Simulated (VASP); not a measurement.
Set up this calculation in VASP 6.6.1, as the native input.

```
Task                   : work function
Functional             : PBE
Potentials or basis    : VASP PAW PBE potentials, release 64 (In_d, Sc_sv)
Cutoff                 : 520 eV
k mesh                 : 8 × 8 × 1
Occupations            : fermi-dirac, width 0.05 eV
Spin                   : no spin polarisation
Dipole correction      : yes
Further INCAR settings : ALGO = Normal; EDIFF = 1e-07; EFIELD = 0
```

The structure of ScIn lies in POSCAR:

```
ScIn
1.0
    3.1949435800      0.0000000000      0.0000000000
    0.0000000000      3.1949435800      0.0000000000
    0.0000000000      0.0000000000     25.9493383500
In Sc
3 3
Direct
    0.5000000000      0.5000000000      0.2890247103
    0.5000000000      0.5000000000      0.4578049421
    0.5000000000      0.5000000000      0.6265851738
    0.0000000000      0.0000000000      0.3734148262
    0.0000000000      0.0000000000      0.5421950579
    0.0000000000      0.0000000000      0.7109752897
```

The input as run:

INCAR

```
PREC     = Accurate       # precision mode
ENCUT    = 520            # plane-wave cutoff, eV
EDIFF    = 1E-7           # SCF threshold, eV
ISMEAR   = -1             # smearing method
SIGMA    = 0.05           # smearing width, eV
LREAL    = False          # projectors in reciprocal space
LASPH    = True           # aspherical terms in the spheres
NELM     = 80             # most SCF steps
ALGO     = Normal         # electronic algorithm
ISIF     = 2              # what is computed and relaxed
LWAVE    = False          # write WAVECAR
LCHARG   = False          # write CHGCAR
LDIPOL   = True         
IDIPOL   = 3            
DIPOL    = 0.5 0.5 0.500
GGA      = PE             # functional
EFIELD   = 0            
LVHAR    = True         
LVACPOTAV= True
```

KPOINTS

```
regular mesh
0
Gamma
  8 8 1
```

Potentials or basis: VASP PAW PBE potentials, release 64 (In_d, Sc_sv).

Command:

```sh
$ cat potpaw_PBE.64/In_d/POTCAR potpaw_PBE.64/Sc_sv/POTCAR > POTCAR
$ mpirun -np 1 vasp_std > vasp.out
```

It gave:

| Item | Value |
| --- | --- |
| Largest force | 0.158 eV/Å |
| Band gap on the k mesh | none (metal or under the smearing width) |
| Work function of the upper face | 3.77 eV |
| Work function of the lower face | 4.19 eV |

Run time: 6.5 min on 1 thread of Intel(R) Xeon(R) Platinum 8259CL CPU @ 2.50GHz (Skylake/Cascade Lake), on a shared host, peak memory 0.4 GiB.
